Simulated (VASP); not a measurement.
# Mo3Pt (Pm-3n) in VASP: notebook, part 2 of 2

VASP 6.6.1. The steps go on from the part before.

## 3. Single point, r2SCAN

This run uses another cell than the first one, of 16.42 Å³/atom.

Input file POSCAR:

```
Mo3Pt
1.0
    5.0832081200      0.0000000000      0.0000000000
    0.0000000000      5.0832081200      0.0000000000
    0.0000000000      0.0000000000      5.0832081200
Mo Pt
6 2
Direct
    0.2500000000      0.0000000000      0.5000000000
    0.5000000000      0.7500000000      0.0000000000
    0.7500000000      0.0000000000      0.5000000000
    0.5000000000      0.2500000000      0.0000000000
    0.0000000000      0.5000000000      0.7500000000
    0.0000000000      0.5000000000      0.2500000000
    0.0000000000      0.0000000000      0.0000000000
    0.5000000000      0.5000000000      0.5000000000
```

Input file INCAR.step1:

```
PREC = Accurate
ENCUT = 520
ISMEAR = -1
SIGMA = 0.1
LREAL = F
LASPH = T
NELM = 80
NBANDS = 62
GGA = PE
ALGO = Normal
EDIFF = 1E-4
LWAVE = T
LCHARG = F
```

Input file INCAR.step2:

```
PREC = Accurate
ENCUT = 520
EDIFF = 1E-6
ISMEAR = -1
SIGMA = 0.1
LREAL = F
LASPH = T
NELM = 80
ALGO = Normal
ISIF = 2
LWAVE = F
LCHARG = F
METAGGA = R2SCAN
LMIXTAU = T
NBANDS = 62
ISTART = 1
```

Input file KPOINTS:

```
regular mesh
0
Gamma
  7 7 7
```

Potentials or basis: VASP PAW PBE potentials, release 64 (Mo_sv, Pt).

Run with:

```bash
$ cat potpaw_PBE.64/Mo_sv/POTCAR potpaw_PBE.64/Pt/POTCAR > POTCAR
$ cp INCAR.step1 INCAR
$ mpirun -np 1 vasp_std > vasp.out
$ cp INCAR.step2 INCAR
$ mpirun -np 1 vasp_std > vasp.out
```

OUTCAR:

```text
PREC = Accurate
   ENCUT = 520
   EDIFF = 1E-6
   ISMEAR = -1
   LREAL = F
   LASPH = T
   NELM = 80
   ISIF = 2
   METAGGA = R2SCAN
   ISTART = 1

 ion  position               nearest neighbor table
   1  0.250  0.000  0.500-   3 2.54   3 2.54   8 2.84   7 2.84   8 2.84   7 2.84   4 3.11   2 3.11
                             4 3.11   5 3.11   5 3.11   6 3.11   6 3.11   2 3.11
   2  0.500  0.750  0.000-   4 2.54   4 2.54   8 2.84   8 2.84   7 2.84   7 2.84   1 3.11   1 3.11
                             3 3.11   5 3.11   6 3.11   5 3.11   6 3.11   3 3.11
   3  0.750  0.000  0.500-   1 2.54   1 2.54   8 2.84   7 2.84   8 2.84   7 2.84   4 3.11   2 3.11
                             4 3.11   5 3.11   5 3.11   6 3.11   6 3.11   2 3.11
   4  0.500  0.250  0.000-   2 2.54   2 2.54   8 2.84   8 2.84   7 2.84   7 2.84   3 3.11   1 3.11
                             3 3.11   5 3.11   6 3.11   5 3.11   6 3.11   1 3.11
   5  0.000  0.500  0.750-   6 2.54   6 2.54   8 2.84   7 2.84   7 2.84   8 2.84   3 3.11   4 3.11
                             1 3.11   3 3.11   1 3.11   2 3.11   4 3.11   2 3.11
   6  0.000  0.500  0.250-   5 2.54   5 2.54   8 2.84   7 2.84   7 2.84   8 2.84   3 3.11   4 3.11
                             1 3.11   3 3.11   1 3.11   2 3.11   4 3.11   2 3.11
   7  0.000  0.000  0.000-   1 2.84   2 2.84   3 2.84   4 2.84   5 2.84   6 2.84   1 2.84   3 2.84
                             5 2.84   6 2.84   2 2.84   4 2.84
   8  0.500  0.500  0.500-   1 2.84   2 2.84   3 2.84   4 2.84   5 2.84   6 2.84   2 2.84   4 2.84
                             1 2.84   3 2.84   5 2.84   6 2.84

  LATTYP: Found a simple cubic cell.
 ALAT       =     5.0832081200

  Lattice vectors:

 A1 = (   5.0832081200,   0.0000000000,   0.0000000000)
 A2 = (   0.0000000000,   5.0832081200,   0.0000000000)
 A3 = (   0.0000000000,   0.0000000000,   5.0832081200)

Analysis of symmetry for initial positions (statically):
=====================================================================
 Subroutine PRICEL returns:
 Original cell was already a primitive cell.

 Routine SETGRP: Setting up the symmetry group for a
 simple cubic supercell.

 Subroutine GETGRP returns: Found 48 space group operations
 (whereof 24 operations were pure point group operations)
 out of a pool of 48 trial point group operations.

The static configuration has the point symmetry T_h .
 The point group associated with its full space group is O_h .

Analysis of symmetry for dynamics (positions and initial velocities):
=====================================================================
 Subroutine PRICEL returns:
 Original cell was already a primitive cell.

 Routine SETGRP: Setting up the symmetry group for a
 simple cubic supercell.

 Subroutine GETGRP returns: Found 48 space group operations
 (whereof 24 operations were pure point group operations)
 out of a pool of 48 trial point group operations.

The dynamic configuration has the point symmetry T_h .
 The point group associated with its full space group is O_h .

 Subroutine INISYM returns: Found 48 space group operations
 (whereof 24 operations are pure point group operations),
 and found     1 'primitive' translations

----------------------------------------------------------------------------------------

                                     Primitive cell

  volume of cell :     131.3450

  direct lattice vectors                    reciprocal lattice vectors
     5.083208120  0.000000000  0.000000000     0.196726157  0.000000000  0.000000000
     0.000000000  5.083208120  0.000000000     0.000000000  0.196726157  0.000000000
     0.000000000  0.000000000  5.083208120     0.000000000  0.000000000  0.196726157

  length of vectors
[... 75 lines left out ...]
   dimension x,y,z NGXF=    80 NGYF=   80 NGZF=   80
   ions per type =               6   2
   NGX,Y,Z   is equivalent  to a cutoff of  13.08, 13.08, 13.08 a.u.
   NGXF,Y,Z  is equivalent  to a cutoff of  26.16, 26.16, 26.16 a.u.
 SYSTEM =  unknown system
   PREC   = accura    normal or accurate (medium, high low for compatibility)
   ISTART =      1    job   : 0-new  1-cont  2-samecut
   ICHARG =      0    charge: 1-file 2-atom 10-const
   ISPIN  =      1    spin polarized calculation?
   LNONCOLLINEAR =      F non collinear calculations
   LSORBIT =      F    spin-orbit coupling
   LASPH  =      T    aspherical Exc in radial PAW
   ENCUT  =  520.0 eV  38.22 Ry    6.18 a.u.   9.45  9.45  9.45*2*pi/ulx,y,z
   NELM   =     80;   NELMIN=  2; NELMDL=  0     # of ELM steps
   EDIFF  = 0.1E-05   stopping-criterion for ELM
   LREAL  =      F    real-space projection
   EDIFFG = 0.1E-04   stopping-criterion for IOM
   NSW    =      0    number of steps for IOM
   IBRION =     -1    ionic relax: 0-MD 1-quasi-New 2-CG
   NFREE  =      0    steps in history (QN), initial steepest desc. (CG)
   ISIF   =      2    stress and relaxation
   ISYM   =      2    0-nonsym 1-usesym 2-fastsym
   POTIM  = 0.5000    time-step for ionic-motion
   TEBEG  =    0.0;   TEEND  =   0.0 temperature during run
   PSTRESS=    0.0 pullay stress
   NELECT =     104.0000    total number of electrons
   NUPDOWN=      -1.0000    fix difference up-down
   EMIN   =  10.00;   EMAX   =-10.00  energy-range for DOS
   EFERMI =   0.00;   METHOD = LEGACY
   ISMEAR =    -1;   SIGMA  =   0.10  broadening in eV -4-tet -1-fermi 0-gaus
   EFERMI_NEDOS =   21; number of points for ismear=-14 and -15
   IALGO  =     38    algorithm
   IMIX   =      4    mixing-type and parameters
     AMIX     =   0.40;   BMIX     =  1.00
     AMIX_MAG =   1.60;   BMIX_MAG =  1.00
  volume/ion in A,a.u.               =      16.42       110.80
  Fermi-wavevector in a.u.,A,eV,Ry     =   1.514542  2.862070 31.209563  2.293838
  Thomas-Fermi vector in A             =   2.624186
   LORBIT       =      0    0 simple, 1 ext, 2 COOP (PROOUT), +10 PAW based schemes
   METAGGA = R2SCAN    functional components
   LHFCALC =     F    Hartree Fock is set to
   AEXX    =    0.0000 exact exchange contribution
   IVDW    =     0    specifies the selected vdW correction
   LEPSILON=     F    determine dielectric tensor
   LRPA    =     F    only Hartree local field effects (RPA)
 non-spin polarized calculation
  energy-cutoff  :      520.00
  volume of cell :      131.35
 maximum number of plane-waves:      3575
 NGX is ok and might be reduce to    40
   NGX = 19   NGY = 19   NGZ = 19

 number of electron     104.0000007 magnetization

 Free energy of the ion-electron system (eV)
  ---------------------------------------------------
  ext. energy  EPLUGINS =         0.00000000
  ---------------------------------------------------
  free energy    TOTEN  =      -260.16868627 eV

  energy without entropy =     -259.91258080  energy(sigma->0) =     -260.04063354

 E-fermi :  11.2307     XC(G=0): -14.2780

 val. band max:       11.2211281120   @ k =   0.1429   0.0000   0.0000
 cond. band min:      11.2318720597   @ k =   0.2857   0.1429   0.1429
 fundamental gap:      0.0107439477
 Fermi energy:        11.2307441504

 k-point     1 :       0.0000    0.0000    0.0000
  band No.  band energies     occupation
      1     -51.8897      2.00000
      2     -51.8135      2.00000
      3     -51.8135      2.00000
      4     -51.5730      2.00000
      5     -51.5730      2.00000
      6     -51.5730      2.00000
[... 1289 lines left out ...]
     61      13.0559      0.00000
     62      13.1333      0.00000

------------------------ aborting loop because EDIFF is reached ----------------------------------------

  FORCE on cell =-STRESS in cart. coord.  units (eV):
  Direction    XX          YY          ZZ          XY          YZ          ZX
  --------------------------------------------------------------------------------------
  -------------------------------------------------------------------------------------
  Total      -11.1715738    -11.1715738    -11.1715738      0.0000000      0.0000000     -0.0000000
  in kB     -136.2734553   -136.2734553   -136.2734553      0.0000000      0.0000000     -0.0000000
  external PRESSURE =    -136.2734553 kB  Pullay stress =       0.0000000 kB

 VOLUME and BASIS-vectors are now :
 -----------------------------------------------------------------------------
  energy-cutoff  :      520.00
  volume of cell :      131.35
      direct lattice vectors                 reciprocal lattice vectors
     5.083208120  0.000000000  0.000000000     0.196726157  0.000000000  0.000000000
     0.000000000  5.083208120  0.000000000     0.000000000  0.196726157  0.000000000
     0.000000000  0.000000000  5.083208120     0.000000000  0.000000000  0.196726157

 POSITION                                       TOTAL-FORCE (eV/Angst)
 -----------------------------------------------------------------------------------
      1.27080      0.00000      2.54160        -0.000000     -0.000000     -0.000000
      2.54160      3.81241      0.00000        -0.000000     -0.000000      0.000000
      3.81241      0.00000      2.54160         0.000000      0.000000      0.000000
      2.54160      1.27080      0.00000         0.000000      0.000000      0.000000
      0.00000      2.54160      3.81241         0.000000      0.000000     -0.000000
      0.00000      2.54160      1.27080         0.000000     -0.000000      0.000000
      0.00000      0.00000      0.00000        -0.000000      0.000000     -0.000000
      2.54160      2.54160      2.54160        -0.000000      0.000000     -0.000000
 -----------------------------------------------------------------------------------
    total drift:                                0.000000     -0.000000      0.000000

  FREE ENERGIE OF THE ION-ELECTRON SYSTEM (eV)
  ---------------------------------------------------
  free  energy   TOTEN  =      -260.1686862723 eV

  energy  without entropy=     -259.9125808025  energy(sigma->0) =     -260.04063354
```

Wall time 6.1 min (1 thread of Intel Xeon Platinum 8488C (Sapphire Rapids), shared host); peak memory 0.33 GiB.

Results:

* Free energy: -260.1687 eV
* Pressure: -13.6 GPa
* Band gap on the k mesh: zero (bands 52 and 53 overlap by 0.88 eV)

Levels at points of the mesh, in eV from the Fermi level:
```tsv
k point	band 50	band 51	band 52	band 53	band 54	band 55
(0.00, 0.00, 0.00)	-0.24	-0.24	-0.02	-0.02	-0.02	1.30
```

Caveat: the cell stands under tension; the PAW data sets were made with another functional, which shifts forces and pressure a little; spin-orbit coupling is left out, which moves the levels of the heavy elements.
